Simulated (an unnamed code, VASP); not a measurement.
# InSe: VASP beside the unnamed code, part 3 of 3

One calculation is typed for both programs; each brings its own data sets. How far apart do they land? The cell is taken from a series of runs on this material, whose earlier steps may have relaxed, scaled, displaced or heated it; both programs get it as it stands.

VASP 6.6.1 and the unnamed code.

So far: Starting point; VASP: zone-centre phonons, PBEsol.

## 3. The unnamed code: zone-centre phonons, PBEsol

Level of this step: the unnamed code beside VASP: Kohn-Sham DFT, plane waves, PBEsol (unnamed code).

The unnamed code runs on its default PAW (the set named soft_2) files.

The same cell, functional, mesh and smearing now go to the unnamed code, which takes its cutoff from its data sets.

File input.yaml:

```yaml
crystal:
  lattice:
    - [5.8745998112, -2.0553094317, -0.0053857852]
    - [5.8745998112, 2.0553094317, -0.0053857852]
    - [-1.605094838, 0.0, 4.2720322025]
  atoms:
    - { symbol: In, position: [0.8858004622, 0.8858004622, 0.029062343] }
    - { symbol: In, position: [0.1141995378, 0.1141995378, 0.970937657] }
    - { symbol: Se, position: [0.6547072593, 0.6547072593, 0.6374291202] }
    - { symbol: Se, position: [0.3452927407, 0.3452927407, 0.3625708798] }
kpoints:
  mp_grid: { grid: [10, 10, 8] }
hamiltonian:
  xc: pbesol
scf:
  occupations: { method: fermi_dirac, width: 0.026 }
  n_extra_bands: 10
output:
  eigenvalues: true
phonons:
  method: fd
  supercell: [1, 1, 1]
```

The run is started by

```bash
$ dft run input.yaml --threads 4 --pin off --max-ram 8192MiB --backend cpu --events-out ev --progress --plain --runs-dir out
```

Numbers of over 12 decimals in the logs are rounded to 6 here.

Log:

```text
scf.n_extra_bands = 10 over 29 filled bands (N_el = 58.0): the run solves 39 bands
Engine: dft, aarch64-unknown-linux-gnu
Pseudopotentials: kind: paw
Pseudopotential: In, paw, valence charge 13, recommended cutoff 420 eV (normal), In.paw
Pseudopotential: Se, paw, valence charge 16, recommended cutoff 420 eV (normal), Se.paw
Functional definition: PBEsol
  exchange = pbesol_x
  correlation = pbesol_c
Crystal: 4 atoms, lattice volume = 103.127 Å³
Basis set: ecut = 420 eV, 2029 PW (Γ), exchange–correlation on 90×90×64 points (8 copies of the dense FFT grid, shifted against one another)
Bands: 39, of which v1, the nominal top of the filled ones, is band 29 counted from 1 (28 counted from 0)
Symmetry: 4 space group operations
k-points: 227 of 800
Non-local potential: In, projectors of the file, l = 0: 2, l = 1: 2, l = 2: 2, l = 3: 2
Non-local potential: Se, projectors of the file, l = 0: 2, l = 1: 2, l = 2: 3, l = 3: 1
PAW form: soft (Blöchl's): semilocal exchange-correlation on the pseudo side does not see the compensation charge
PAW frozen core: In, regenerated for the run's functional, and the local potential with it (the file was generated under x = pbe(κ = 0.804, μ = 0.219515), c = pbe(β = 0.066725))
PAW frozen core: Se, regenerated for the run's functional, and the local potential with it (the file was generated under x = pbe(κ = 0.804, μ = 0.219515), c = pbe(β = 0.066725))
PAW one-centre angular grid: In, 590 points (default); XC on 64 Gauss nodes
PAW one-centre angular grid: Se, 590 points (default); XC on 64 Gauss nodes
Initial density: superposition of atomic densities (neutral atoms: chi_scale 0, normalization atom), corrected by the library's trained network
Initial wavefunctions: pseudopotential atomic-orbital guess
Functional: x = pbesol(κ = 0.804, μ = 0.123457), c = pbesol(β = 0.046)
SCF iter   1: F=—  HF=-21901.123265 eV  |F-HF|=—  |Δ(HF+E_count)|=         —  Δρ=3.63e-3  dr2=2.08e-2  ethr=1.77e-3  ⟨swp⟩=6.6  Hψ=37365  notcnv=0  defer=128
preconditioner: auto → Resta (q_TF=auto, 2.479 Å⁻¹)  ε∞=3.1  [insulator: Δε(μ)=0.717 eV  Ē_g=15.618 eV  σ=0.026 eV  W_gap=1.00  n_scr=32 (ndim 8)  ℏωp=22.5 eV  f_vac=0.011  D(μ)=0.00/eV (n_scr^D=0)  ε∞_Penn≈3.1]
SCF iter   2: F=—  HF=-21901.114322 eV  |F-HF|=—  |Δ(HF+E_count)|=   8.94e-3  Δρ=1.70e-3  dr2=2.90e-3  ethr=3.58e-5  ⟨swp⟩=2.5  Hψ=16114  notcnv=0  defer=714
SCF iter   3: F=—  HF=-21901.113705 eV  |F-HF|=—  |Δ(HF+E_count)|=   6.17e-4  Δρ=4.38e-4  dr2=2.33e-4  ethr=5.00e-6  ⟨swp⟩=2.2  Hψ=12406  notcnv=0  defer=714
SCF iter   4: F=—  HF=-21901.113720 eV  |F-HF|=—  |Δ(HF+E_count)|=   1.53e-5  Δρ=2.10e-4  dr2=4.26e-5  ethr=4.01e-7  ⟨swp⟩=2.1  Hψ=9722  notcnv=0  defer=714
SCF iter   5: F=—  HF=-21901.113735 eV  |F-HF|=—  |Δ(HF+E_count)|=   1.52e-5  Δρ=3.56e-5  dr2=1.82e-6  ethr=7.34e-8  ⟨swp⟩=2.9  Hψ=14622  notcnv=0  defer=714
SCF iter   6: F=—  HF=-21901.113736 eV  |F-HF|=—  |Δ(HF+E_count)|=   1.39e-6  Δρ=1.59e-5  dr2=2.55e-7  ethr=3.14e-9  ⟨swp⟩=2.0  Hψ=14722  notcnv=0  defer=714
SCF iter   7: F=—  HF=-21901.113736 eV  |F-HF|=—  |Δ(HF+E_count)|=   1.55e-7  Δρ=4.55e-6  dr2=2.37e-8  ethr=4.39e-10  ⟨swp⟩=2.0  Hψ=14722  notcnv=0  defer=714
SCF iter   8: F=—  HF=-21901.113736 eV  |F-HF|=—  |Δ(HF+E_count)|=   1.59e-8  Δρ=7.50e-7  dr2=7.13e-10  ethr=4.09e-11  ⟨swp⟩=2.0  Hψ=14722  notcnv=0  defer=714
SCF iter   9: F=-21901.113736 eV  HF=-21901.113736 eV  |F-HF|=1.82e-11  |Δ(HF+E_count)|=  5.53e-10  Δρ=1.66e-7  dr2=3.57e-11  ethr=1.00e-12  ⟨swp⟩=10.3  Hψ=43488  notcnv=0
SCF 1 converged in 9 iterations: F = -21901.113736 eV  dr2 = 3.57e-11
  greatest PAW one-centre occupation: 1.000 electrons in one spin orbital (limit 2), on the Se atom at site 3 (counted from 0), in its partial waves of l = 2
Symmetry: 2 space group operations
k-points: 227 of 800 (time reversal used)
Initial density: handed on by an earlier stage of this run
Initial wavefunctions: those handed on with the density
iter 1 solved again at ethr=1.27e-8 eV; its pass at ethr=3.10e-3 eV (dr2=7.37e-6 eV) is discarded
[...]
preconditioner: auto → Resta (q_TF=auto, 2.479 Å⁻¹)  ε∞=3.1  [insulator: Δε(μ)=0.731 eV  Ē_g=15.645 eV  σ=0.026 eV  W_gap=1.00  n_scr=32 (ndim 8)  ℏωp=22.5 eV  f_vac=0.007  D(μ)=0.00/eV (n_scr^D=0)  ε∞_Penn≈3.1]
[...]
SCF 5 converged in 4 iterations: F = -21901.113724 eV  dr2 = 1.43e-12
[...]
preconditioner: auto → Resta (q_TF=auto, 2.479 Å⁻¹)  ε∞=3.1  [insulator: Δε(μ)=0.729 eV  Ē_g=15.644 eV  σ=0.026 eV  W_gap=1.00  n_scr=32 (ndim 8)  ℏωp=22.5 eV  f_vac=0.007  D(μ)=0.00/eV (n_scr^D=0)  ε∞_Penn≈3.1]
[...]
SCF 6 converged in 7 iterations: F = -21901.113718 eV  dr2 = 4.10e-12
[...]
preconditioner: auto → Resta (q_TF=auto, 2.479 Å⁻¹)  ε∞=3.1  [insulator: Δε(μ)=0.737 eV  Ē_g=15.644 eV  σ=0.026 eV  W_gap=1.00  n_scr=32 (ndim 8)  ℏωp=22.5 eV  f_vac=0.007  D(μ)=0.00/eV (n_scr^D=0)  ε∞_Penn≈3.1]
[...]
SCF 7 converged in 4 iterations: F = -21901.113724 eV  dr2 = 1.54e-12
[...]
preconditioner: auto → Resta (q_TF=auto, 2.479 Å⁻¹)  ε∞=3.1  [insulator: Δε(μ)=0.731 eV  Ē_g=15.644 eV  σ=0.026 eV  W_gap=1.00  n_scr=32 (ndim 8)  ℏωp=22.5 eV  f_vac=0.007  D(μ)=0.00/eV (n_scr^D=0)  ε∞_Penn≈3.1]
[...]
SCF iter   3: F=—  HF=-21901.113719 eV  |F-HF|=—  |Δ(HF+E_count)|=   1.55e-6  Δρ=8.41e-6  dr2=8.07e-8  ethr=3.15e-9  ⟨swp⟩=2.0  Hψ=25475  notcnv=0  defer=1200
SCF iter   4: F=—  HF=-21901.113719 eV  |F-HF|=—  |Δ(HF+E_count)|=   2.27e-8  Δρ=3.57e-6  dr2=1.83e-8  ethr=1.39e-10  ⟨swp⟩=2.0  Hψ=26219  notcnv=0  defer=1200
SCF iter   5: F=—  HF=-21901.113719 eV  |F-HF|=—  |Δ(HF+E_count)|=   7.41e-9  Δρ=8.70e-7  dr2=5.02e-10  ethr=3.15e-11  ⟨swp⟩=2.0  Hψ=26219  notcnv=0  defer=1200
SCF iter   6: F=—  HF=-21901.113719 eV  |F-HF|=—  |Δ(HF+E_count)|=  1.53e-10  Δρ=2.17e-7  dr2=5.54e-11  ethr=1.00e-12  ⟨swp⟩=2.0  Hψ=25411  notcnv=0  defer=1200
SCF iter   7: F=-21901.113719 eV  HF=-21901.113719 eV  |F-HF|=0.00e0  |Δ(HF+E_count)|=  7.28e-12  Δρ=7.09e-8  dr2=5.12e-12  ethr=1.00e-12  ⟨swp⟩=5.7  Hψ=64658  notcnv=0
SCF 8 converged in 7 iterations: F = -21901.113719 eV  dr2 = 5.12e-12
iter 1 solved again at ethr=1.00e-12 eV; its pass at ethr=3.10e-3 eV (dr2=3.07e-10 eV) is discarded
SCF iter   1: F=—  HF=-21901.113722 eV  |F-HF|=—  |Δ(HF+E_count)|=         —  Δρ=1.21e-6  dr2=4.71e-10  ethr=1.00e-12  ⟨swp⟩=3.1  Hψ=68161  notcnv=0  defer=1190
preconditioner: auto → Resta (q_TF=auto, 2.479 Å⁻¹)  ε∞=3.1  [insulator: Δε(μ)=0.735 eV  Ē_g=15.645 eV  σ=0.026 eV  W_gap=1.00  n_scr=32 (ndim 8)  ℏωp=22.5 eV  f_vac=0.007  D(μ)=0.00/eV (n_scr^D=0)  ε∞_Penn≈3.1]
SCF iter   2: F=—  HF=-21901.113720 eV  |F-HF|=—  |Δ(HF+E_count)|=   2.50e-6  Δρ=6.24e-7  dr2=1.34e-10  ethr=1.00e-12  ⟨swp⟩=2.0  Hψ=18376  notcnv=0  defer=1190
SCF iter   3: F=—  HF=-21901.113720 eV  |F-HF|=—  |Δ(HF+E_count)|=  2.18e-11  Δρ=1.10e-7  dr2=1.22e-11  ethr=1.00e-12  ⟨swp⟩=1.0  Hψ=14499  notcnv=0  defer=1190
SCF iter   4: F=-21901.113720 eV  HF=-21901.113720 eV  |F-HF|=3.64e-12  |Δ(HF+E_count)|=  3.64e-12  Δρ=3.53e-8  dr2=1.70e-12  ethr=1.00e-12  ⟨swp⟩=5.0  Hψ=63452  notcnv=0
SCF 9 converged in 4 iterations: F = -21901.113720 eV  dr2 = 1.70e-12
SCF converged after 9 iterations
Free energy (F): -21901.113736 eV
Harris-Foulkes:  -21901.113736 eV  (|F-HF|=1.82e-11)
Internal energy: -21901.113736 eV  (E = F + TS)
E sigma→0 (E₀):  -21901.113736 eV
Fermi energy:    8.909958 eV
--- Per-component energies (eV) ---
  E_band       = -827.929990
  E_kinetic    = 723.147309
  E_local      = -7248.867354  (includes V_loc(G=0)·N_el)
  E_nonlocal   = -448.267233
  E_hartree    = 3355.821496
  E_xc         = -633.601895
  E_vxc        = -395.904488  (∫ρ·V_xc dr)
  E_paw        = -11903.624667  (= ΣΔE_a)
  E_vpaw       = -169.680107  (= ΣTr[D̂ρ^β])
  E_aug_tail   = -0.001158  (compensation charges beyond the density's cutoff)
  E_ewald      = -5748.208941
  E_core_change = 2.488706  (= ΣΔE_core)
  E_smearing   = -0.000000  (= −TS)
  E_closure    = 0.000000  (closes the sum)
  Σ components = -21901.113736   (vs F -21901.113736, Δ=0.00e0)
--- Forces (eV/Å), atoms counted from 1 ---
  atom   1  In     0.00028441     0.00000000    -0.00019072
  atom   2  In    -0.00028441    -0.00000000     0.00019072
  atom   3  Se     0.00121534     0.00000000     0.00038742
  atom   4  Se    -0.00121534    -0.00000000    -0.00038742
  max |Σ_I F_I| component: 0.00e0 eV/Å
--- Band table (eV; the first three rows and the last of 227) ---
  k-point 0: bands = [... 25 lower, 5.8813, 6.1546, 6.6637, 7.0144, 11.1451, 11.8956, 12.3978, 13.4996, ... 6 higher]
  k-point 1: bands = [... 25 lower, 6.2057, 6.2267, 7.0715, 7.1409, 10.9447, 11.2875, 12.6376, 13.0807, ... 6 higher]
  k-point 2: bands = [... 25 lower, 6.3515, 6.8893, 7.1914, 7.8773, 10.3010, 10.4846, 12.4277, 12.9783, ... 6 higher]
  k-point 226: bands = [... 25 lower, 6.8998, 6.9330, 7.3098, 8.1238, 10.5164, 11.4785, 11.6179, 12.4332, ... 6 higher]
--- Phonons: 8 displaced members + reference (amplitude 0.0025 Å, Σ member SCF iterations 44) ---
  symmetry images taken by strict's conditions (phonons.symmetry_images: auto; settled by no image being taken that strict refuses)
  ASR residual: 3.523e-4 → 0.000e0 eV/Å²; symmetrization residual: 8.232e-5 eV/Å²
  largest component of a force at the reference: 1.2e-3 eV/Å
  ASR residual per site (eV/Å²): 2.06e-4 2.06e-4 3.52e-4 3.52e-4
  Γ frequencies (cm⁻¹): 0.00 0.00 0.00 51.94 60.36 134.76 136.29 141.56 163.24 163.37 164.48 212.21
  density of states and harmonic sums: on the 16×16×15 q-mesh, interpolated from the force constants of a 1×1×1 supercell (no non-analytic term)
  largest difference from the sums on the solved wave vectors: F 6.58e-1 eV, S 8.90e-4 and C_V 2.32e-4 eV/K
  zero-point energy: 0.083130 eV/cell   skipped modes (ω ≤ 0): 357, of them read as no rigid motion or as one in doubt: 354 (3.023e-1 modes/cell left out, lowest -41.26 cm⁻¹)   left out of the sums: 2.53e-2 of the cell's modes: C_V's classical limit lies that fraction below 3 k_B per atom; for a crystal, a wire or a layer, F and S can be off by more, and a phonons.interpolated_qmesh denser along its periods is the remedy for the sampling
```

It took 3.5 min on 4 threads of Arm Neoverse V1, shared host; peak memory 1.6 GiB.

Reading the cycles: dr2 is the Hartree energy of the density residual (eV), the measure of convergence; HF is the Harris–Foulkes estimate of the energy, which meets the free energy F at convergence.

## 4. Comparison

Known differences besides the potentials themselves: the data sets hold 58 valence electrons in the unnamed code (on its default PAW (the set named soft_2) files) and 38 in VASP; the cutoff is 420 eV in the unnamed code and 500 eV in VASP; the unnamed code makes its cores anew for this functional, VASP keeps those of its PBE data sets. Total energies have different zeros and are not compared.

The two programs side by side:

| quantity | unnamed code | VASP | difference |
| --- | --- | --- | --- |
| optical mode 1 (cm⁻¹) | 51.9 | 52.4 | -0.95 % |
| optical mode 2 (cm⁻¹) | 60.4 | 60.0 | +0.52 % |
| optical mode 3 (cm⁻¹) | 134.8 | 134.6 | +0.10 % |
| optical mode 4 (cm⁻¹) | 136.3 | 136.7 | -0.32 % |
| optical mode 5 (cm⁻¹) | 141.6 | 142.0 | -0.34 % |
| optical mode 6 to 7 (cm⁻¹) | 163.2 | 163.8 | -0.33 % |
| optical mode 8 (cm⁻¹) | 164.5 | 165.0 | -0.33 % |
| optical mode 9 (cm⁻¹) | 212.2 | 212.5 | -0.13 % |

Modes are paired by rising frequency, not by their patterns, so a pair may set unlike modes beside each other; they are those without the splitting of longitudinal modes.

## 5. Results

| Item | Value |
| --- | --- |
| r.m.s. difference of the optical zone-centre modes, each program's sorted by frequency (zone-centre phonons, PBEsol) | 0.44 cm⁻¹ |
| difference in optical mode 1 (zone-centre phonons, PBEsol) | -1.0 % |

In words: The r.m.s. difference of the optical zone-centre modes, each program's sorted by frequency is 0.44 cm⁻¹ (zone-centre phonons, PBEsol). The data sets hold unlike numbers of valence electrons (58 in the unnamed code and 38 in VASP), so part of the differences may come from the potentials. Among the rows given in per cent, the largest difference of the zone-centre phonons, PBEsol pair is in optical mode 1, -1.0 %. How closely two codes agree says nothing of how well the functional describes the real material.

[Lines on the potential files, build, host, timing and source positions are cut from VASP's logs without a mark.]

[Logs are printed without paths, hosts, clocks, repeated set-up lines and the standing remarks that a program may print on its own settings, such as how far it seeks lower states.]

[Hosts, paths, dates, database ids (printed as entryN), source tags and the programs' standing remarks are cut or masked in the printed files.]

[VASP runs that did not converge can be left out without a line of their own.]
